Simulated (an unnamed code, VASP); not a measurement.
## Cross-check of CaF2 (Fluorite) between VASP and the unnamed code

Wanted: the spread between two codes on one cell, functional and k mesh.

Method: plane waves, with VASP 6.6.1 beside it; relaxation of cell and atoms at PBE with D3(BJ) and band structure at HSE06, in the unnamed code.

## 1. The structure

Symmetry: Fm-3m, No. 225, cubic system. Conventional cell: a = 5.462 Å, b = 5.462 Å, c = 5.462 Å, α = 90.00°, β = 90.00°, γ = 90.00°. Nearest to Ca lie 8 F at 2.37 Å. F has 4 Ca at 2.37 Å nearest. Farther neighbours and most contacts between anions are not listed.

## 2. VASP: relaxation of cell and atoms, PBE with D3(BJ)

The relaxed volume is the usual yardstick between codes: its relative difference is about their pressure difference at one cell divided by the bulk modulus.

Lines of VASP's logs that name or quote its potential files are left out.

File INCAR:

```
SYSTEM = CaF2
PREC = Accurate
ENCUT = 520
EDIFF = 1E-06
NELM = 100
ISMEAR = 0
SIGMA = 0.05
LREAL = .FALSE.
ALGO = Normal
GGA = PE
IVDW = 12
NBANDS = 18
LORBIT = 11
LWAVE = .FALSE.
LCHARG = .FALSE.
KPAR = 2
IBRION = 2
NSW = 60
ISIF = 3
EDIFFG = -0.01
```

File POSCAR:

```
CaF2
1.0
    0.0000000000      2.7310000000      2.7310000000
    2.7310000000      0.0000000000      2.7310000000
    2.7310000000      2.7310000000      0.0000000000
Ca F
1 2
Direct
    0.0000000000      0.0000000000      0.0000000000
    0.2500000000      0.2500000000      0.2500000000
    0.7500000000      0.7500000000      0.7500000000
```

File KPOINTS:

```
Automatic mesh
0
Gamma
8 8 8
0 0 0
```

The projector-augmented-wave data sets are Ca_sv and F (PBE family, release 64).

Started as:

```sh
mpirun -np 2 vasp_std
```

Numbers of over 12 decimals in the logs are rounded to 6 here.

What it wrote:

```text
[banner, memory and clock lines left out]
running    2 mpi-ranks, on    1 nodes
 distrk:  each k-point on    1 cores,    2 groups
 distr:  one band on    1 cores,    1 groups

 POSCAR found type information on POSCAR CaF
 POSCAR found :  2 types and       3 ions
 LDA part: xc-table for (Slater+PW92), standard interpolation
 POSCAR, INCAR and KPOINTS ok, starting setup
 FFT: planning ... GRIDC
 FFT: planning ... GRID_SOFT
 FFT: planning ... GRID
 WAVECAR not read
 entering main loop
       N       E                     dE             d eps       ncg     rms          rms(c)
DAV:   1     0.219023406327E+03    0.21902E+03   -0.13778E+04  1044   0.135E+03
DAV:   2    -0.742566937522E+01   -0.22645E+03   -0.22089E+03  1286   0.361E+02
DAV:   3    -0.182638188523E+02   -0.10838E+02   -0.10796E+02  1152   0.846E+01
DAV:   4    -0.186292260630E+02   -0.36541E+00   -0.36516E+00  1674   0.124E+01
DAV:   5    -0.186330205202E+02   -0.37945E-02   -0.37942E-02  1186   0.135E+00    0.802E+00
DAV:   6    -0.173035442636E+02    0.13295E+01   -0.60526E+00  1082   0.170E+01    0.305E+00
DAV:   7    -0.173057840828E+02   -0.22398E-02   -0.15216E-01  1260   0.359E+00    0.169E+00
DAV:   8    -0.173247056533E+02   -0.18922E-01   -0.38094E-02  1198   0.214E+00    0.184E-01
DAV:   9    -0.173281727522E+02   -0.34671E-02   -0.75941E-03  1290   0.634E-01    0.137E-01
DAV:  10    -0.173289180502E+02   -0.74530E-03   -0.13365E-03  1122   0.289E-01    0.191E-02
DAV:  11    -0.173289421597E+02   -0.24110E-04   -0.60575E-05  1410   0.659E-02    0.115E-02
DAV:  12    -0.173289479323E+02   -0.57725E-05   -0.15519E-05  1300   0.370E-02    0.410E-03
DAV:  13    -0.173289477799E+02    0.15235E-06   -0.42568E-06  1316   0.172E-02
   1 F= -.17798585E+02 E0= -.17798585E+02  d E =-.177986E+02
 curvature:   0.00 expect dE= 0.000E+00 dE for cont linesearch  0.000E+00
 trial: gam= 0.00000 g(F)=  0.139E-47 g(S)=  0.146E-02 ort = 0.000E+00 (trialstep = 0.100E+01)
 search vector abs. value=  0.146E-02
 bond charge predicted
       N       E                     dE             d eps       ncg     rms          rms(c)
DAV:   1    -0.173489831576E+02   -0.20035E-01   -0.34808E-01  1202   0.557E+00    0.957E-01
DAV:   2    -0.173349524674E+02    0.14031E-01   -0.62211E-02  1150   0.191E+00    0.246E-01
DAV:   3    -0.173335910587E+02    0.13614E-02   -0.25475E-03  1484   0.584E-01    0.103E-01
DAV:   4    -0.173333928595E+02    0.19820E-03   -0.14304E-03  1612   0.279E-01    0.348E-02
DAV:   5    -0.173333956172E+02   -0.27577E-05   -0.20037E-05  1170   0.425E-02    0.343E-02
DAV:   6    -0.173334181917E+02   -0.22574E-04   -0.24139E-05  1774   0.274E-02    0.238E-02
DAV:   7    -0.173334221902E+02   -0.39985E-05   -0.25493E-05  1572   0.477E-02    0.116E-02
DAV:   8    -0.173334219465E+02    0.24368E-06   -0.20702E-06  1106   0.132E-02
   2 F= -.17799104E+02 E0= -.17799104E+02  d E =-.518444E-03
 trial-energy change:   -0.000518  1 .order   -0.000537   -0.001456    0.000383
 step:   0.7817(harm=  0.7919)  dis= 0.00000  next Energy=   -17.799146 (dE=-0.560E-03)
 bond charge predicted
       N       E                     dE             d eps       ncg     rms          rms(c)
DAV:   1    -0.173333146546E+02    0.10754E-03   -0.16279E-02  1208   0.120E+00    0.207E-01
DAV:   2    -0.173326507436E+02    0.66391E-03   -0.29066E-03  1128   0.415E-01    0.544E-02
DAV:   3    -0.173325836607E+02    0.67083E-04   -0.12318E-04  1528   0.127E-01    0.223E-02
DAV:   4    -0.173325745829E+02    0.90778E-05   -0.60782E-05  1620   0.587E-02    0.700E-03
DAV:   5    -0.173325751245E+02   -0.54165E-06   -0.83549E-07   830   0.916E-03
   3 F= -.17799116E+02 E0= -.17799116E+02  d E =-.530870E-03
 curvature:  -0.39 expect dE=-0.653E-07 dE for cont linesearch -0.653E-07
 trial: gam=-0.01054 g(F)=  0.686E-48 g(S)=  0.165E-06 ort = 0.155E-04 (trialstep = 0.956E+00)
 search vector abs. value=  0.119E-09
 reached required accuracy - stopping structural energy minimisation
```

Hardware: 2 MPI ranks of Intel Xeon 6975P-C (Granite Rapids), shared host.

From OUTCAR (step 2):

```text
ion  position               nearest neighbor table
   1  0.000  0.000  0.000-   3 2.37   3 2.37   3 2.37   2 2.37   3 2.37   2 2.37   2 2.37   2 2.37

  LATTYP: Found a face centered cubic cell.
 ALAT       =     5.4620000000

 Subroutine GETGRP returns: Found 48 space group operations
 (whereof 48 operations were pure point group operations)

The static configuration has the point symmetry O_h .

 Found     29 irreducible k-points:

   k-points           NKPTS =     29   k-points in BZ     NKDIM =     29   number of bands    NBANDS=     18

   dimension x,y,z NGX =    30 NGY =   30 NGZ =   30
   dimension x,y,z NGXF=    60 NGYF=   60 NGZF=   60

   ENCUT  =  520.0 eV  38.22 Ry    6.18 a.u.   7.18  7.18  7.18*2*pi/ulx,y,z

   NELECT =      24.0000    total number of electrons

 k-points in reciprocal lattice and weights: Automatic mesh
   0.00000000  0.00000000  0.00000000       0.002
   0.12500000  0.00000000  0.00000000       0.016
   0.25000000  0.00000000  0.00000000       0.016
   0.37500000  0.00000000  0.00000000       0.016
   0.50000000  0.00000000  0.00000000       0.008
   0.12500000  0.12500000  0.00000000       0.012
   0.25000000  0.12500000  0.00000000       0.047
   0.37500000  0.12500000  0.00000000       0.047
   0.50000000  0.12500000  0.00000000       0.047
[...]
-0.37500000  0.50000000  0.12500000       0.023
  -0.25000000  0.50000000  0.25000000       0.012

 Edisp (eV)   -0.46568

 average (electrostatic) potential at core
       1 -45.8994       2 -76.8669       3 -76.8669

 E-fermi :  -0.7214

 k-point     1 :       0.0000    0.0000    0.0000
  band No.  band energies     occupation
    ...
      8      -3.0913      2.00000
      9      -3.0913      2.00000
     10      -1.2571      2.00000
     11      -1.2571      2.00000
     12      -1.2571      2.00000
     13       6.2382      0.00000
     14       8.1353      0.00000
     15       8.1353      0.00000
     16      10.1718      0.00000
     17      10.1718      0.00000
    ...

 k-point     2 :       0.1250    0.0000    0.0000
  band No.  band energies     occupation
    ...
      8      -3.0218      2.00000
      9      -2.9658      2.00000
     10      -1.4364      2.00000
     11      -1.3278      2.00000
     12      -1.3278      2.00000
     13       6.6365      0.00000
     14       8.1674      0.00000
     15       8.1674      0.00000
     16      10.0240      0.00000
     17      10.1326      0.00000
    ...

 k-point     3 :       0.2500    0.0000    0.0000
  band No.  band energies     occupation
    ...
      8      -2.8392      2.00000
      9      -2.6684      2.00000
     10      -1.8127      2.00000
     11      -1.5082      2.00000
     12      -1.5082      2.00000
     13       7.5403      0.00000
     14       8.2437      0.00000
     15       8.2437      0.00000
     16       9.7888      0.00000
     17      10.0380      0.00000
    ...

 Edisp (eV)   -0.46654

  Total       0.00185     0.00185     0.00185     0.00000    -0.00000     0.00000
  in kB       0.07232     0.07232     0.07232     0.00000    -0.00000     0.00000
  external pressure =        0.07 kB  Pullay stress =        0.00 kB

  energy-cutoff  :      520.00
  volume of cell :       41.01
      direct lattice vectors                 reciprocal lattice vectors
    -0.000000000  2.736964287  2.736964287    -0.182684152  0.182684152  0.182684152
     2.736964287 -0.000000000  2.736964287     0.182684152 -0.182684152  0.182684152
     2.736964287  2.736964287 -0.000000000     0.182684152  0.182684152 -0.182684152

 POSITION                                       TOTAL-FORCE (eV/Angst)
 -----------------------------------------------------------------------------------
      0.00000     -0.00000      0.00000         0.000000     -0.000000      0.000000
      1.36848      1.36848      1.36848         0.000000      0.000000      0.000000
      4.10545      4.10545      4.10545        -0.000000     -0.000000     -0.000000
 -----------------------------------------------------------------------------------
    total drift:                                0.000000     -0.000000      0.000000

  FREE ENERGIE OF THE ION-ELECTRON SYSTEM (eV)
  ---------------------------------------------------
  free  energy   TOTEN  =       -17.7991160389 eV

  energy  without entropy=      -17.7991160389  energy(sigma->0) =      -17.79911604

 reached required accuracy - stopping structural energy minimisation

 total charge
# of ion       s       p       d       tot
------------------------------------------
    1        2.020   5.869   0.213   8.103
    2        1.734   4.389   0.000   6.123
    3        1.734   4.389   0.000   6.123
--------------------------------------------------
tot          5.488  14.648   0.213  20.349

[... 3 further parts left out ...]
```

CONTCAR:

```
CaF2
   1.00000000000000
    -0.0000000000000000    2.7369642867196253    2.7369642867196253
     2.7369642867196253   -0.0000000000000000    2.7369642867196253
     2.7369642867196253    2.7369642867196253   -0.0000000000000000
  Ca              F
     1     2
Direct
     0.0000000000000000    0.0000000000000000    0.0000000000000000
     0.2500000000000000    0.2500000000000000    0.2500000000000000
     0.7500000000000000    0.7500000000000000    0.7500000000000000
```

## 3. The unnamed code: relaxation of cell and atoms, PBE with D3(BJ)

The unnamed code runs on its default PAW (the set named soft_2) files.

The same cell, functional, mesh and smearing now go to the unnamed code, which takes its cutoff from its data sets.

File input.yaml:

```yaml
crystal:
  lattice:
    - [0.0, 2.731, 2.731]
    - [2.731, 0.0, 2.731]
    - [2.731, 2.731, 0.0]
  atoms:
    - { symbol: Ca, position: [0.0, 0.0, 0.0] }
    - { symbol: F, position: [0.25, 0.25, 0.25] }
    - { symbol: F, position: [0.75, 0.75, 0.75] }
hamiltonian:
  xc: pbe
  pseudopotentials: { kind: paw }
  dispersion: d3bj
kpoints:
  mp_grid: { grid: [8, 8, 8] }
scf:
  occupations: { method: gaussian, width: 0.05 }
relax:
  f_tol: 0.01
  max_steps: 60
  cell: { stress_tol: 0.05 }
output:
  forces: true
  stress: true
  write_density: true
  write_potential: true
  elf: true
  volumetric_format: npy
```

Started as:

```sh
dft run input.yaml --threads 4 --pin off --max-ram 9216MiB --backend cpu --events-out ev --progress --plain --runs-dir out
```

What it wrote:

```text
Engine: dft, aarch64-unknown-linux-gnu
Pseudopotentials: kind: paw
Pseudopotential: Ca, paw, valence charge 10, recommended cutoff 420 eV (normal), Ca.paw
Pseudopotential: F, paw, valence charge 7, recommended cutoff 420 eV (normal), F.paw
Functional definition: PBE
  parameter kappa = 0.804
  parameter beta = 0.066725
  exchange = pbe_x(kappa = kappa, mu = beta*pi^2/3)
  correlation = pbe_c(beta = beta)
Crystal: 3 atoms, lattice volume = 40.738 Å³
Basis set: ecut = 420 eV, 821 PW (Γ), exchange–correlation on 54×54×54 points (8 copies of the dense FFT grid, shifted against one another)
Bands: 16, of which v1, the nominal top of the filled ones, is band 12 counted from 1 (11 counted from 0)
Symmetry: 48 space group operations
Space group: Fm-3m (ITA 225), of the structure as read, at distance tolerance 3.4e-5 Å
k-points: 29 of 512
Non-local potential: Ca, projectors of the file, l = 0: 3, l = 1: 2, l = 2: 2
Non-local potential: F, projectors of the file, l = 0: 2, l = 1: 2, l = 2: 1
PAW form: soft (Blöchl's): semilocal exchange-correlation on the pseudo side does not see the compensation charge
PAW one-centre angular grid: Ca, 110 points (default); XC on 64 Gauss nodes
PAW one-centre angular grid: F, 110 points (default); XC on 64 Gauss nodes
Initial density: superposition of atomic densities (neutral atoms: chi_scale 0, normalization atom), corrected by the library's trained network
Initial wavefunctions: pseudopotential atomic-orbital guess
Functional: x = pbe(κ = 0.804, μ = 0.219515), c = pbe(β = 0.066725)
SCF iter   1: F=—  HF=-3440.273119 eV  |F-HF|=—  |Δ(HF+E_count)|=         —  Δρ=9.87e-4  dr2=2.66e-4  ethr=1.77e-3  ⟨swp⟩=6.8  Hψ=2849  notcnv=0
preconditioner: auto → none  [insulator: Δε(μ)=7.307 eV  Ē_g=18.425 eV  σ=0.050 eV  W_gap=1.00  n_scr=14 (ndim 8)  ℏωp=27.3 eV  f_vac=0.118  D(μ)=0.00/eV (n_scr^D=0)  ε∞_Penn≈3.2]
SCF iter   2: F=—  HF=-3440.273508 eV  |F-HF|=—  |Δ(HF+E_count)|=   3.89e-4  Δρ=1.29e-3  dr2=4.92e-4  ethr=1.11e-6  ⟨swp⟩=2.2  Hψ=1055  notcnv=0
SCF iter   3: F=—  HF=-3440.273412 eV  |F-HF|=—  |Δ(HF+E_count)|=   9.61e-5  Δρ=4.35e-4  dr2=6.33e-5  ethr=1.11e-6  ⟨swp⟩=2.0  Hψ=638  notcnv=0
SCF iter   4: F=—  HF=-3440.273181 eV  |F-HF|=—  |Δ(HF+E_count)|=   2.31e-4  Δρ=8.68e-5  dr2=2.16e-6  ethr=2.64e-7  ⟨swp⟩=2.1  Hψ=736  notcnv=0
iter 5 did not close the SCF: its close was put off for the readings that it lacked (scf_convergence_deferred on its scf_iter line)
SCF iter   5: F=-3440.273184 eV  HF=-3440.273184 eV  |F-HF|=4.54e-8  |Δ(HF+E_count)|=   3.84e-6  Δρ=1.78e-5  dr2=7.55e-8  ethr=9.00e-9  ⟨swp⟩=2.4  Hψ=735  notcnv=0
SCF iter   6: F=-3440.273184 eV  HF=-3440.273184 eV  |F-HF|=1.18e-9  |Δ(HF+E_count)|=   8.38e-9  Δρ=2.44e-6  dr2=1.49e-9  ethr=3.14e-10  ⟨swp⟩=5.0  Hψ=2586  notcnv=0
SCF 1 converged in 6 iterations: F = -3440.273184 eV  dr2 = 1.49e-9
  greatest PAW one-centre occupation: 0.995 electrons in one spin orbital (limit 2), on the Ca atom at site 0 (counted from 0), in its partial waves of l = 0
relax step   1: F+E_penalty+E_count = -3440.27318439 eV  Δ(F+E_penalty+E_count) = +0.000e0 eV  max|allowed force component| = 4.626e-18 eV/Å  Δτ_max = 0.0000 Å  P = +0.336 GPa  Ω = 40.738 Å³  (6 SCF iters, dr2 threshold 1.00e-7 eV, accepted)
[...]
relax step   2: F+E_penalty+E_count = -3440.27286058 eV  Δ(F+E_penalty+E_count) = +3.238e-4 eV  max|allowed force component| = 1.099e-17 eV/Å  Δτ_max = 0.0000 Å  P = +0.036 GPa  Ω = 40.873 Å³  energy of the carried Pulay correction = -4.810e-4 eV  (4 SCF iters, dr2 threshold 2.83e-7 eV, accepted)
[...]
relax step   3: F+E_penalty+E_count = -3440.27338597 eV  Δ(F+E_penalty+E_count) = -5.254e-4 eV  max|allowed force component| = 1.754e-17 eV/Å  Δτ_max = 0.0000 Å  P = +0.062 GPa  Ω = 40.873 Å³  stress off target by 6.22e-2 GPa  SCF on the basis re-selected at this cell (its energy is not comparable with the rows above)  (6 SCF iters)
[...]
relax step   4: F+E_penalty+E_count = -3440.27329200 eV  Δ(F+E_penalty+E_count) = +9.397e-5 eV  max|allowed force component| = 2.737e-17 eV/Å  Δτ_max = 0.0000 Å  P = +0.003 GPa  Ω = 40.901 Å³  energy of the carried Pulay correction = -9.971e-5 eV  (4 SCF iters, dr2 threshold 9.67e-9 eV, accepted)
[...]
relax step   5: F+E_penalty+E_count = -3440.27333964 eV  Δ(F+E_penalty+E_count) = -4.764e-5 eV  max|allowed force component| = 2.274e-17 eV/Å  Δτ_max = 0.0000 Å  P = +0.005 GPa  Ω = 40.901 Å³  stress off target by 5.32e-3 GPa  SCF on the basis re-selected at this cell (its energy is not comparable with the rows above)  (6 SCF iters)
basis re-selected at this cell: Δ(F+E_penalty+E_count) = -4.764e-5 eV, ΔP = +0.002 GPa vs the last step (what re-selecting the basis moved, of the pressure what is left beyond the Pulay correction that the steps carried, after the strain that the cell walked since its last selection, with what the two solves' SCF thresholds leave and, on support functions, any second-order correction that the steps lacked; it is no m [...]
SCF converged after 6 iterations
Free energy (F): -3440.273340 eV
Harris-Foulkes:  -3440.273340 eV  (|F-HF|=2.27e-12)
Internal energy: -3440.273340 eV  (E = F + TS)
E sigma→0 (E₀):  -3440.273340 eV
Fermi energy:    6.926477 eV
--- Per-component energies (eV) ---
  E_band       = -187.457752
  E_kinetic    = 693.874115
  E_local      = -1791.965632  (includes V_loc(G=0)·N_el)
  E_nonlocal   = 210.118324
  E_hartree    = 637.967999
  E_xc         = -299.023482
  E_vxc        = -378.576359  (∫ρ·V_xc dr)
  E_paw        = -1259.573023  (= ΣΔE_a)
  E_vpaw       = -196.848308  (= ΣTr[D̂ρ^β])
  E_aug_tail   = 0.004102  (compensation charges beyond the density's cutoff)
  E_ewald      = -1631.207880
  E_disp       = -0.467862  (pairwise vdW)
  E_smearing   = -0.000000  (= −TS)
  E_closure    = 0.000000  (closes the sum)
  Σ components = -3440.273340   (vs F -3440.273340, Δ=0.00e0)
--- Forces (eV/Å), atoms counted from 1 ---
  atom   1  Ca    -0.00000000     0.00000000     0.00000000
  atom   2  F     -0.00000000     0.00000000     0.00000000
  atom   3  F      0.00000000    -0.00000000    -0.00000000
  max |Σ_I F_I| component: 5.78e-18 eV/Å
--- Stress (GPa, compression-positive) ---
        0.005321      -0.000000      -0.000000
       -0.000000       0.005321      -0.000000
       -0.000000      -0.000000       0.005321
  P = ⅓ Tr σ = 0.0053 GPa (0.053 kbar)
--- Band table (eV; the first three rows and the last of 29) ---
  k-point 0: bands = [... 8 lower, 1.1967, 3.0341, 3.0341, 3.0341, 10.5646, 12.4429, 12.4429, 14.4811]
  k-point 1: bands = [... 8 lower, 1.3227, 2.8542, 2.9626, 2.9626, 10.9630, 12.4750, 12.4750, 14.3335]
  k-point 2: bands = [... 8 lower, 1.6196, 2.4785, 2.7816, 2.7816, 11.8649, 12.5513, 12.5513, 14.0993]
  k-point 28: bands = [... 8 lower, 2.2521, 2.2521, 3.0125, 3.1984, 11.7240, 13.0158, 13.1988, 13.1988]
--- Relaxed structure (3 steps of the walk, 3 accepted, 2 SCFs on fresh bases) ---
  F+E_penalty+E_count = -3440.27333964 eV   max|allowed force component| = 2.274e-17 eV/Å   (the final SCF, on the basis selected at the relaxed cell)
  cell:  # Å, volume = 40.9013 Å³
    - [0, 2.734654, 2.734654]
    - [2.734654, 0, 2.734654]
    - [2.734654, 2.734654, 0]
  atoms:
    - { symbol: Ca, position: [0, 0, 0] }
    - { symbol: F, position: [0.25, 0.25, 0.25] }
    - { symbol: F, position: [0.75, 0.75, 0.75] }
```

Run time: 1.9 s. Hardware: 4 threads of Arm Neoverse V1, shared host; peak memory 0.31 GiB; 6.4 s of CPU time.

## 4. Comparison

Known differences besides the potentials themselves: both relaxations stop at a tolerance, which leaves soft axes loose, and VASP keeps its plane-wave basis; the cutoff is 420 eV in the unnamed code and 520 eV in VASP; VASP leaves aspherical gradient terms in its spheres out (LASPH is not set), the unnamed code keeps them; the unnamed code adds a Pulay correction to the stress that steers its cell, VASP none. Total energies have different zeros and are not compared.

Both answers:

```csv
quantity,unnamed code,VASP,difference
volume (Å³),40.90,41.01,-0.25 %
"edge a after relaxation, in the typed setting (Å)",3.867,3.871,-0.09 %
```

The walks stopped with 0.01 GPa left in the unnamed code and 0.01 GPa in VASP; each walk ends within a tolerance, so the volume difference is uncertain by about these residues over the bulk modulus, most in soft cells.

[end of part 1 of 2]

[Lines on the potential files, build, host, timing and source positions are cut from VASP's logs without a mark.]

[Logs are printed without paths, hosts, clocks, repeated set-up lines and the standing remarks that a program may print on its own settings, such as how far it seeks lower states.]

[Hosts, paths, dates, database ids (printed as entryN), source tags and the programs' standing remarks are cut or masked in the printed files.]
